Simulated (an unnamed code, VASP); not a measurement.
One calculation of Rb3Na, two programs

The input INCAR:

```
SYSTEM = Rb3Na
PREC = Accurate
ENCUT = 520
EDIFF = 1E-6
ISMEAR = 0
SIGMA = 0.1
LREAL = .FALSE.
LASPH = .TRUE.
NELM = 100
ALGO = Normal
ISIF = 2
LWAVE = .FALSE.
LCHARG = .FALSE.
GGA = PS
NBANDS = 25
```

File KPOINTS:

```
Automatic mesh
0
G
  6 6 6
  0 0 0
```

Contents of POSCAR:

```
Rb3Na
1.0
    6.5264783465      0.0000000000      0.0000000000
    0.0000000000      6.5264783465      0.0000000000
    0.0000000000      0.0000000000      6.5264783465
Rb Na
3 1
Direct
    0.0000000000      0.5000000000      0.5000000000
    0.5000000000      0.0000000000      0.5000000000
    0.5000000000      0.5000000000      0.0000000000
    0.0000000000      0.0000000000      0.0000000000
```

Input for the unnamed code:

```yaml
crystal:
  lattice:
    - [6.5264783465, 0.0, 0.0]
    - [0.0, 6.5264783465, 0.0]
    - [0.0, 0.0, 6.5264783465]
  atoms:
    - { symbol: Rb, position: [0.0, 0.5, 0.5] }
    - { symbol: Rb, position: [0.5, 0.0, 0.5] }
    - { symbol: Rb, position: [0.5, 0.5, 0.0] }
    - { symbol: Na, position: [0.0, 0.0, 0.0] }
basis:
  ecutwfc: 420
kpoints:
  mp_grid: { grid: [6, 6, 6] }
hamiltonian:
  xc: pbesol
scf:
  occupations: { method: gaussian, width: 0.1 }
output:
  forces: true
  stress: true
  eigenvalues: true
  write_density: true
  write_potential: true
  elf: true
  volumetric_format: npy
```

Alike in both runs: task single point; functional PBEsol; k mesh 6 × 6 × 6; occupations gaussian, width 0.1 eV; no spin polarisation.

|  | VASP | unnamed code |
| --- | --- | --- |
| version | VASP 6.6.1 | unnamed code |
| potentials or method | VASP PAW PBE potentials, release 64 (Rb_sv, Na_pv), cutoff 520 eV | scalar-relativistic, plane waves, PAW |
| valence electrons in the cell | 34 | 36 |

```tsv
	VASP	unnamed code	unnamed code less VASP
gap on the k mesh at the Fermi level (eV)	none	none	-
pressure (GPa)	0.1	0.1	0.00
```

VASP's potentials were made for PBE, not for PBEsol. A gap of «none» marks a metal or a gap that the smearing closes. VASP's potentials hold 34 valence electrons a cell and the unnamed code's 36, so a difference there can come from the potentials and not from the codes.

Cost of the runs:

- unnamed code: 25 s of wall time on 1 thread (processor not recorded), started by `dft run input.yaml --threads 1 --pin off --max-ram 1331MiB --backend cpu --events-out ev --progress --plain --runs-dir out`.

Each run was timed once on a shared host, so it is rough. A run may also have computed things that aren't shown. The unnamed code was a development build.
